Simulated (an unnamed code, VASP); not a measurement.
# Cross-check of InSe between VASP and the unnamed code

One calculation is typed for both programs; each brings its own data sets. How far apart do they land? Of the first pair: The structure shown is the start of the unnamed-code relaxation below; VASP solves that cell, so the two are compared at the walk's first step.

Program: the unnamed code. Level of theory: plane waves, with VASP 6.6.1 beside it; PBE. Results are calculated unless marked as measured.

## 1. Set-up

The cell holds 4 atoms: 2 In and 2 Se. Its edges and angles: a = 4.055 Å, b = 4.055 Å, c = 33.996 Å, α = 90.0°, β = 90.0°, γ = 60.0°. Vacuum lies along c. The height across the vacuum is the one that the program set for its solve, not the one typed.

## 2. The unnamed code: relaxation, PBE

The unnamed code runs on its default PAW (the set named soft_2) files.

The two programs are compared at the cell with which this relaxation starts, whose forces are those of its first step.

Contents of input.yaml:

```yaml
crystal:
  lattice:
    - [4.0549047, 0.0, 0.0]
    - [2.02745236, 3.51165048, 0.0]
    - [0.0, 0.0, 20.74487116]
  atoms:
    - { symbol: In, position: [0.0, 0.0, 0.43689915] }
    - { symbol: In, position: [0.0, 0.0, 0.56304777] }
    - { symbol: Se, position: [0.66666667, 0.66666667, 0.62286881] }
    - { symbol: Se, position: [0.66666667, 0.66666667, 0.37713119] }
  periodic: [true, true, false]
kpoints:
  mp_grid: { grid: [8, 8, 1] }
scf:
  occupations: { method: fermi_dirac, width: 0.05 }
hamiltonian:
  xc: pbe
  pseudopotentials: { kind: paw }
output:
  forces: true
  stress: true
relax:
  f_tol: 0.02
  max_steps: 50
  cell: {}
```

The run is started by

```sh
$ dft run input.yaml --threads 4 --pin off --max-ram 8192MiB --backend cpu --events-out ev --progress --plain --runs-dir out
```

Numbers of over 12 decimals in the logs are rounded to 6 here.

The program printed:

```text
Warning: crystal.periodic: the lattice vector that does not repeat stood 0.000° off the slab's normal, 20.745 Å along it as the deck builds it. The run solves the slab on a vector along the normal, 33.996 Å long, with every atom where it was (on the deck's vector they left 15.65 Å outside them, and the widest stretch free of ions among them is 2.62 Å). A fractional position that the run reports is one of the run's ce [...]
[...]
SCF iter   3: F=—  HF=-22135.937111 eV  |F-HF|=—  |Δ(HF+E_count)|=   1.75e-5  Δρ=2.64e-4  dr2=6.06e-4  ethr=1.61e-6  ⟨swp⟩=3.0  Hψ=591  notcnv=0
SCF iter   4: F=—  HF=-22135.937054 eV  |F-HF|=—  |Δ(HF+E_count)|=   5.66e-5  Δρ=4.16e-5  dr2=5.96e-6  ethr=1.04e-6  ⟨swp⟩=2.1  Hψ=395  notcnv=0
SCF iter   5: F=—  HF=-22135.937089 eV  |F-HF|=—  |Δ(HF+E_count)|=   3.49e-5  Δρ=2.50e-5  dr2=2.16e-6  ethr=1.03e-8  ⟨swp⟩=3.0  Hψ=754  notcnv=0
SCF iter   6: F=—  HF=-22135.937090 eV  |F-HF|=—  |Δ(HF+E_count)|=   3.98e-7  Δρ=8.91e-6  dr2=4.52e-7  ethr=3.72e-9  ⟨swp⟩=2.4  Hψ=572  notcnv=0
SCF iter   7: F=-22135.937089 eV  HF=-22135.937089 eV  |F-HF|=4.20e-8  |Δ(HF+E_count)|=   1.41e-7  Δρ=3.08e-6  dr2=5.18e-8  ethr=6.90e-10  ⟨swp⟩=6.0  Hψ=1359  notcnv=0
SCF 3 converged in 7 iterations: F = -22135.937089 eV  dr2 = 5.18e-8
  greatest PAW one-centre occupation: 1.000 electrons in one spin orbital (limit 2), on the Se atom at site 2 (counted from 0), in its partial waves of l = 2
relax step   3: F+E_penalty+E_count = -22135.93708946 eV  Δ(F+E_penalty+E_count) = -1.718e-2 eV  max|allowed force component| = 1.353e-1 eV/Å  Δτ_max = 0.0385 Å  P = +0.107 N/m  Ω = 489.605 Å³  energy of the carried Pulay correction = -2.493e-4 eV  fix = [c, alpha, beta]  reactions: c +0.000 N/m  (7 SCF iters, dr2 threshold 4.00e-7 eV, accepted)
[...]
relax step   4: F+E_penalty+E_count = -22135.93929676 eV  Δ(F+E_penalty+E_count) = -2.207e-3 eV  max|allowed force component| = 2.682e-2 eV/Å  Δτ_max = 0.0204 Å  P = +0.029 N/m  Ω = 490.527 Å³  energy of the carried Pulay correction = -2.905e-4 eV  fix = [c, alpha, beta]  reactions: c +0.000 N/m  (6 SCF iters, dr2 threshold 4.00e-7 eV, accepted)
[...]
relax step   5: F+E_penalty+E_count = -22135.93937234 eV  Δ(F+E_penalty+E_count) = -7.558e-5 eV  max|allowed force component| = 2.899e-3 eV/Å  Δτ_max = 0.0030 Å  P = +0.020 N/m  Ω = 490.828 Å³  energy of the carried Pulay correction = -3.039e-4 eV  fix = [c, alpha, beta]  reactions: c +0.000 N/m  (5 SCF iters, dr2 threshold 4.50e-8 eV, accepted)
[...]
relax step   6: F+E_penalty+E_count = -22135.93967503 eV  Δ(F+E_penalty+E_count) = -3.027e-4 eV  max|allowed force component| = 2.815e-3 eV/Å  Δτ_max = 0.0000 Å  P = +0.018 N/m  Ω = 490.828 Å³  fix = [c, alpha, beta]  reactions: c +0.000 N/m  stress off target by 1.82e-2 N/m on what of the cell is left free  SCF on the basis re-selected at this cell (its energy is not comparable with the rows above)  (7 SCF iters)
basis re-selected at this cell: Δ(F+E_penalty+E_count) = -3.027e-4 eV, ΔP = -0.001 N/m vs the last step (what re-selecting the basis moved, of the pressure what is left beyond the Pulay correction that the steps carried, after the strain that the cell walked since its last selection, with what the two solves' SCF thresholds leave and, on support functions, any second-order correction that the steps lacked; it is no m [...]
SCF converged after 7 iterations
Free energy (F): -22135.939675 eV
Harris-Foulkes:  -22135.939675 eV  (|F-HF|=1.05e-8)
Internal energy: -22135.939675 eV  (E = F + TS)
E sigma→0 (E₀):  -22135.939675 eV
Entropy (-TS):   -0.000000 eV (-0.000 meV/atom)
Fermi energy:    -5.176444 eV
--- Per-component energies (eV) ---
  E_band       = -1634.511059
  E_kinetic    = 720.596317
  E_local      = -132473.547711  (includes V_loc(G=0)·N_el)
  E_nonlocal   = -457.012878
  E_hartree    = 65568.958619
  E_xc         = -637.630006
  E_vxc        = -392.980130  (∫ρ·V_xc dr)
  E_paw        = -12132.839386  (= ΣΔE_a)
  E_vpaw       = -169.482669  (= ΣTr[D̂ρ^β])
  E_aug_tail   = -0.001158  (compensation charges beyond the density's cutoff)
  E_ewald      = 57275.536529
  E_smearing   = -0.000000  (= −TS)
  E_closure    = -0.000000  (closes the sum)
  Σ components = -22135.939675   (vs F -22135.939675, Δ=0.00e0)
--- Forces (eV/Å), atoms counted from 1 ---
  atom   1  In    -0.00000000     0.00000000     0.00281466
  atom   2  In    -0.00000000     0.00000000    -0.00281466
  atom   3  Se     0.00000000    -0.00000000     0.00212103
  atom   4  Se     0.00000000    -0.00000000    -0.00212103
  max |Σ_I F_I| component: 2.95e-17 eV/Å
--- 2D stress c σ (N/m, compression-positive) ---
        0.018188       0.000000       0.000000
        0.000000       0.018188      -0.000000
        0.000000      -0.000000       0.000000
  P = ½ c Tr σ = 0.0182 N/m
--- Relaxed structure (5 steps of the walk, 5 accepted, 1 SCFs on fresh bases) ---
  F+E_penalty+E_count = -22135.93967503 eV   max|allowed force component| = 2.815e-3 eV/Å   (the final SCF, on the basis selected at the relaxed cell)
  cell:  # Å, volume = 490.8284 Å³
    - [4.083083, -5.8136241993304545e-9, 0]
    - [2.041542, 3.536054, 0]
    - [0, 0, 33.995591]
  atoms:
    - { symbol: In, position: [1.8777666152993363e-17, 1.7955818719827144e-17, 0.263555] }
    - { symbol: In, position: [1.8229767863315086e-17, 1.9051615296481306e-17, 0.346651] }
    - { symbol: Se, position: [0.666667, 0.666667, 0.384158] }
    - { symbol: Se, position: [0.666667, 0.666667, 0.226048] }
```

Wall time 14 s (4 threads of Intel Xeon Platinum 8488C (Sapphire Rapids), shared host); peak memory 0.9 GiB.

## 3. VASP: single point, PBE, start cell, pair 1

The same cell, functional, mesh and smearing now go to VASP, with its own data sets.

Lines of VASP's logs that name or quote its potential files are left out.

Contents of INCAR:

```
SYSTEM = InSe
PREC = Accurate
ENCUT = 400
EDIFF = 1E-06
NELM = 120
ISMEAR = -1
SIGMA = 0.05
LREAL = .FALSE.
ALGO = Normal
GGA = PE
NBANDS = 25
LORBIT = 11
LWAVE = .FALSE.
LCHARG = .FALSE.
ISIF = 2
LDIPOL = .TRUE.
IDIPOL = 3
DIPOL = 0.5 0.5 0.305
LVHAR = .TRUE.
LASPH = .TRUE.
GGA_COMPAT = .FALSE.
EFERMI = MIDGAP
NELMDL = -8
KPAR = 2
```

Contents of POSCAR:

```
InSe
1.0
    4.0549050000      0.0000000000      0.0000000000
    2.0274520000      3.5116500000      0.0000000000
    0.0000000000      0.0000000000     33.9955910000
In Se
2 2
Direct
    0.0000000000      0.0000000000      0.2666137500
    0.0000000000      0.0000000000      0.3435924676
    0.6666667489      0.6666666667      0.3800804051
    0.6666667489      0.6666666667      0.2301258125
```

Contents of KPOINTS:

```
Automatic mesh
0
Gamma
8 8 1
0 0 0
```

Potentials, in the order of the species: In_d and Se (PBE family, release 64).

The run is started by

```sh
$ mpirun -np 2 vasp_std
```

The program printed:

```text
[banner, memory and clock lines left out]
running    2 mpi-ranks, on    1 nodes
 distrk:  each k-point on    1 cores,    2 groups
 distr:  one band on    1 cores,    1 groups

 POSCAR found type information on POSCAR InSe
 POSCAR found :  2 types and       4 ions
 LDA part: xc-table for (Slater+PW92), standard interpolation
 POSCAR, INCAR and KPOINTS ok, starting setup
 FFT: planning ... GRIDC
 FFT: planning ... GRID_SOFT
 FFT: planning ... GRID
 WAVECAR not read
 entering main loop
       N       E                     dE             d eps       ncg     rms          rms(c)
DAV:   1     0.276244211103E+03    0.27624E+03   -0.13398E+04   588   0.954E+02
DAV:   2     0.167207978162E+02   -0.25952E+03   -0.25624E+03   575   0.273E+02
DAV:   3    -0.134324058271E+02   -0.30153E+02   -0.29903E+02   624   0.116E+02
DAV:   4    -0.145161370078E+02   -0.10837E+01   -0.10809E+01   645   0.270E+01
DAV:   5    -0.145537899365E+02   -0.37653E-01   -0.37650E-01   743   0.443E+00
DAV:   6    -0.145545484851E+02   -0.75855E-03   -0.75854E-03   776   0.573E-01
DAV:   7    -0.145545666548E+02   -0.18170E-04   -0.18170E-04   768   0.714E-02
DAV:   8    -0.145545670366E+02   -0.38181E-06   -0.38170E-06   616   0.111E-02    0.668E+00
DAV:   9    -0.140897358550E+02    0.46483E+00   -0.98510E-01   667   0.159E+01    0.414E+00
DAV:  10    -0.140712537006E+02    0.18482E-01   -0.53129E-01   719   0.523E+00    0.899E-01
DAV:  11    -0.140649990869E+02    0.62546E-02   -0.54102E-02   766   0.280E+00    0.582E-01
DAV:  12    -0.140659769933E+02   -0.97791E-03   -0.77577E-03   540   0.443E-01    0.147E-01
DAV:  13    -0.140660022820E+02   -0.25289E-04   -0.70894E-04   790   0.300E-01    0.765E-02
DAV:  14    -0.140660928708E+02   -0.90589E-04   -0.32495E-04   582   0.960E-02    0.175E-02
[...]
DAV:  18    -0.140662933756E+02   -0.96448E-04   -0.96199E-06   475   0.133E-02    0.234E-03
DAV:  19    -0.140663264787E+02   -0.33103E-04   -0.23419E-06   488   0.609E-03    0.197E-03
DAV:  20    -0.140663486596E+02   -0.22181E-04   -0.85434E-07   430   0.331E-03    0.806E-04
DAV:  21    -0.140663539055E+02   -0.52460E-05   -0.79430E-08   470   0.186E-03    0.665E-04
DAV:  22    -0.140663597810E+02   -0.58755E-05   -0.12226E-07   405   0.123E-03    0.349E-04
DAV:  23    -0.140663613077E+02   -0.15267E-05   -0.51994E-08   435   0.962E-04    0.127E-04
DAV:  24    -0.140663624254E+02   -0.11178E-05   -0.20819E-08   375   0.762E-04    0.157E-04
DAV:  25    -0.140663627548E+02   -0.32934E-06   -0.29936E-09   364   0.401E-04
   1 F= -.14066363E+02 E0= -.14066363E+02  d E =-.582005E-07
```

Hardware: 2 MPI ranks of Intel Xeon 6975P-C (Granite Rapids), shared host.

Parts of OUTCAR (step 3):

```text
ion  position               nearest neighbor table
   1  0.000  0.000  0.267-   2 2.62   4 2.65   4 2.65   4 2.65
   2  0.000  0.000  0.344-   1 2.62   3 2.65   3 2.65   3 2.65
   3  0.667  0.667  0.380-   2 2.65   2 2.65   2 2.65
   4  0.667  0.667  0.230-   1 2.65   1 2.65   1 2.65

  LATTYP: Found a hexagonal cell.
 ALAT       =     4.0549041092
 C/A-ratio  =     8.3838211914

 Subroutine GETGRP returns: Found 12 space group operations
 (whereof  6 operations were pure point group operations)

The static configuration has the point symmetry C_3v.
 The point group associated with its full space group is D_3h.

 Found     10 irreducible k-points:

   k-points           NKPTS =     10   k-points in BZ     NKDIM =     10   number of bands    NBANDS=     25

   dimension x,y,z NGX =    28 NGY =   28 NGZ =  224
   dimension x,y,z NGXF=    56 NGYF=   56 NGZF=  448

   ENCUT  =  400.0 eV  29.40 Ry    5.42 a.u.   6.61  6.61 55.44*2*pi/ulx,y,z

   NELECT =      38.0000    total number of electrons

 k-points in reciprocal lattice and weights: Automatic mesh
   0.00000000  0.00000000  0.00000000       0.016
   0.12500000  0.00000000  0.00000000       0.094
   0.25000000  0.00000000  0.00000000       0.094
   0.37500000 -0.00000000  0.00000000       0.094
   0.50000000  0.00000000  0.00000000       0.047
   0.25000000  0.12500000  0.00000000       0.094
   0.37500000  0.12500000  0.00000000       0.188
   0.50000000  0.12500000  0.00000000       0.188
   0.50000000  0.25000000  0.00000000       0.094
  -0.37500000  0.25000000  0.00000000       0.094

 dipolmoment           0.000000      0.000000      0.000009 electrons x Angstroem

 average (electrostatic) potential at core
       1-104.3000       2-104.3000       3 -61.1180       4 -61.1181

 E-fermi :  -2.8408

 k-point     1 :       0.0000    0.0000    0.0000
  band No.  band energies     occupation
    ...
     15      -4.3451      2.00000
     16      -4.3451      2.00000
     17      -4.2332      2.00000
     18      -4.2332      2.00000
     19      -3.7100      2.00000
     20      -2.1579      0.00000
     21      -0.9744      0.00000
     22       1.0206      0.00000
     23       1.0206      0.00000
     24       1.8611      0.00000
    ...

 k-point     2 :       0.1250    0.0000    0.0000
  band No.  band energies     occupation
    ...
     15      -5.1292      2.00000
     16      -4.9282      2.00000
     17      -4.5355      2.00000
     18      -4.3943      2.00000
     19      -3.6321      2.00000
     20      -1.4248      0.00000
     21      -0.3636      0.00000
     22       0.4389      0.00000
     23       1.1862      0.00000
     24       1.8258      0.00000
    ...

 k-point     3 :       0.2500    0.0000    0.0000
  band No.  band energies     occupation
    ...
     15      -6.1561      2.00000
     16      -5.3891      2.00000
     17      -4.9368      2.00000
     18      -4.7407      2.00000
     19      -3.7756      2.00000
     20      -0.9519      0.00000
     21      -0.8526      0.00000
     22       1.0862      0.00000
     23       1.3568      0.00000
     24       1.4006      0.00000
    ...

  Total        1.1187260      1.1187255      4.5841042     -0.0000002      0.0000000      0.0000000
  in kB        3.7027110      3.7027094     15.1722698     -0.0000005      0.0000000      0.0000000
  external PRESSURE =       7.5258967 kB  Pullay stress =       0.0000000 kB

  energy-cutoff  :      400.00
  volume of cell :      484.08
      direct lattice vectors                 reciprocal lattice vectors
     4.054905000  0.000000000  0.000000000     0.246614902 -0.142383175  0.000000000
     2.027452000  3.511650000  0.000000000     0.000000000  0.284766420  0.000000000
     0.000000000  0.000000000 33.995591000     0.000000000  0.000000000  0.029415579

 POSITION                                       TOTAL-FORCE (eV/Angst)
 -----------------------------------------------------------------------------------
      0.00000      0.00000      9.06369        -0.000000     -0.000000     -1.023748
      0.00000      0.00000     11.68063        -0.000000     -0.000000      1.023748
      4.05491      2.34110     12.92106         0.000000      0.000000      0.383373
      4.05491      2.34110      7.82326        -0.000000      0.000000     -0.383373
 -----------------------------------------------------------------------------------
    total drift:                               -0.000214     -0.000010      0.000448

  FREE ENERGIE OF THE ION-ELECTRON SYSTEM (eV)
  ---------------------------------------------------
  free  energy   TOTEN  =       -14.0663627548 eV

  energy  without entropy=      -14.0663626966  energy(sigma->0) =      -14.06636273

 vacuum level on the upper side and lower side of the slab         2.251         2.251

 total charge
# of ion       s       p       d       tot
------------------------------------------
    1        0.869   0.702   9.886  11.457
    2        0.869   0.702   9.886  11.457
    3        1.468   2.344   0.021   3.833
    4        1.468   2.344   0.021   3.833
--------------------------------------------------
tot          4.675   6.092  19.814  30.580

[... 3 further parts left out ...]
```

The gap is read on the k-mesh alone, so it is an upper bound where the band edges lie off the mesh.

## 4. Comparison

Known differences besides the potentials themselves: the unnamed code cuts the interaction across the vacuum, VASP repeats the sheet with a dipole correction (LDIPOL); the data sets hold 58 valence electrons in the unnamed code (on its default PAW (the set named soft_2) files) and 38 in VASP; the unnamed code takes its cutoff from its data sets, VASP runs at 400 eV. Total energies have different zeros and are not compared.

Forces (eV/Å; atoms numbered as in POSCAR):

```csv
atom,"unnamed code x, y, z","VASP x, y, z"
In1,"0.000, 0.000, -1.038","0.000, 0.000, -1.024"
In2,"0.000, 0.000, 1.038","0.000, 0.000, 1.024"
Se3,"0.000, 0.000, 0.368","0.000, 0.000, 0.383"
Se4,"0.000, 0.000, -0.368","0.000, 0.000, -0.383"
```

The forces differ by 8.6 meV/Å r.m.s., which is 1.9 % of the r.m.s. force of 0.446 eV/Å (both taken over all components). Where the cell holds vacuum, a pressure given here is an average over it and none of the material.

## 5. The unnamed code: relaxation, PBE

This run makes the geometry at which the two programs are then compared.

The structure compared here is the end of the unnamed-code relaxation.

This is the run of step 2 again, met here at its other cell.

## 6. VASP: single point, PBE, relaxed cell, pair 2

The same cell, functional, mesh and smearing now go to VASP, with its own data sets.

INCAR is that of step 3.

Contents of POSCAR:

```
InSe
1.0
    4.0830832647     -0.0000000058      0.0000000000
    2.0415416374      3.5360538301      0.0000000000
    0.0000000000      0.0000000000     33.9955905321
In Se
2 2
Direct
    0.0000000000      0.0000000000      0.2635551005
    0.0000000000      0.0000000000      0.3466511135
    0.6666666667      0.6666666667      0.3841577378
    0.6666666667      0.6666666667      0.2260484762
```

KPOINTS is that of step 3.

The run is started by

```sh
$ mpirun -np 2 vasp_std
```

The program printed:

```text
[... set-up lines as in an earlier step ...]
 entering main loop
       N       E                     dE             d eps       ncg     rms          rms(c)
DAV:   1     0.270589033307E+03    0.27059E+03   -0.13331E+04   588   0.947E+02
DAV:   2     0.156739886747E+02   -0.25492E+03   -0.25258E+03   590   0.271E+02
DAV:   3    -0.137681410621E+02   -0.29442E+02   -0.29256E+02   655   0.113E+02
DAV:   4    -0.146617785986E+02   -0.89364E+00   -0.89231E+00   622   0.253E+01
[...]
DAV:  23    -0.142173250915E+02   -0.15771E-05   -0.52588E-08   427   0.105E-03    0.194E-04
DAV:  24    -0.142173268122E+02   -0.17207E-05   -0.43800E-08   380   0.904E-04    0.169E-04
DAV:  25    -0.142173271611E+02   -0.34893E-06   -0.51956E-09   374   0.562E-04
   1 F= -.14217327E+02 E0= -.14217327E+02  d E =-.136065E-06
```

OUTCAR, selected parts (step 6):

```text
  Total        0.0098303      0.0098303     -0.0050800      0.0000000      0.0000000      0.0000000
  in kB        0.0320884      0.0320884     -0.0165822      0.0000000      0.0000000      0.0000000
  external PRESSURE =       0.0158648 kB  Pullay stress =       0.0000000 kB

 POSITION                                       TOTAL-FORCE (eV/Angst)
 -----------------------------------------------------------------------------------
      0.00000      0.00000      8.95971         0.000000      0.000000      0.016235
      0.00000      0.00000     11.78461         0.000000     -0.000000     -0.016235
      4.08308      2.35737     13.05967        -0.000000      0.000000      0.016163
      4.08308      2.35737      7.68465         0.000000      0.000000     -0.016163
 -----------------------------------------------------------------------------------
    total drift:                                0.000000      0.000000      0.000144

  FREE ENERGIE OF THE ION-ELECTRON SYSTEM (eV)
  ---------------------------------------------------
  free  energy   TOTEN  =       -14.2173271611 eV

  energy  without entropy=      -14.2173270251  energy(sigma->0) =      -14.21732709

[... 1 part as in an earlier step ...]

[... 2 further parts left out ...]
[key lines of the parts left out:]
E-fermi :  -2.9524
```

## 7. Differences

What differs besides the data sets and the points named for the pairs above, as far as they apply: the data sets hold 58 valence electrons in the unnamed code (on its default PAW (the set named soft_2) files) and 38 in VASP. Total energies have different zeros and are not compared.

Compared:

```csv
quantity,unnamed code,VASP,difference
gap on the k mesh (eV),1.407,1.395,+0.012
```

The largest component of a force difference here is 14 meV/Å. A gap on the mesh is an upper bound, since the band edges may lie between its points. Where the cell holds vacuum, a pressure given here is an average over it and none of the material.

## 8. Summary of results

```
r.m.s. force difference (single point, PBE, start cell, pair 1)           : 1.9 % of the r.m.s. force
difference in gap on the k mesh (single point, PBE, relaxed cell, pair 2) : 0.012 eV
r.m.s. force difference (single point, PBE, relaxed cell, pair 2)         : 7.9 meV/Å
```

**Reading.** The r.m.s. force difference is 7.9 meV/Å (single point, PBE, relaxed cell, pair 2), within the 12 meV/Å picked in this series as the mark of a large difference. The data sets hold unlike numbers of valence electrons (58 in the unnamed code and 38 in VASP), so part of the differences may come from the potentials. How closely two codes agree says nothing of how well the functional describes the real material.

[Lines on the potential files, build, host, timing and source positions are cut from VASP's logs without a mark.]

[Logs are printed without paths, hosts, clocks, repeated set-up lines and the standing remarks that a program may print on its own settings, such as how far it seeks lower states.]

[Hosts, paths, dates, database ids (printed as entryN), source tags and the programs' standing remarks are cut or masked in the printed files.]

[VASP runs that did not converge can be left out without a line of their own.]
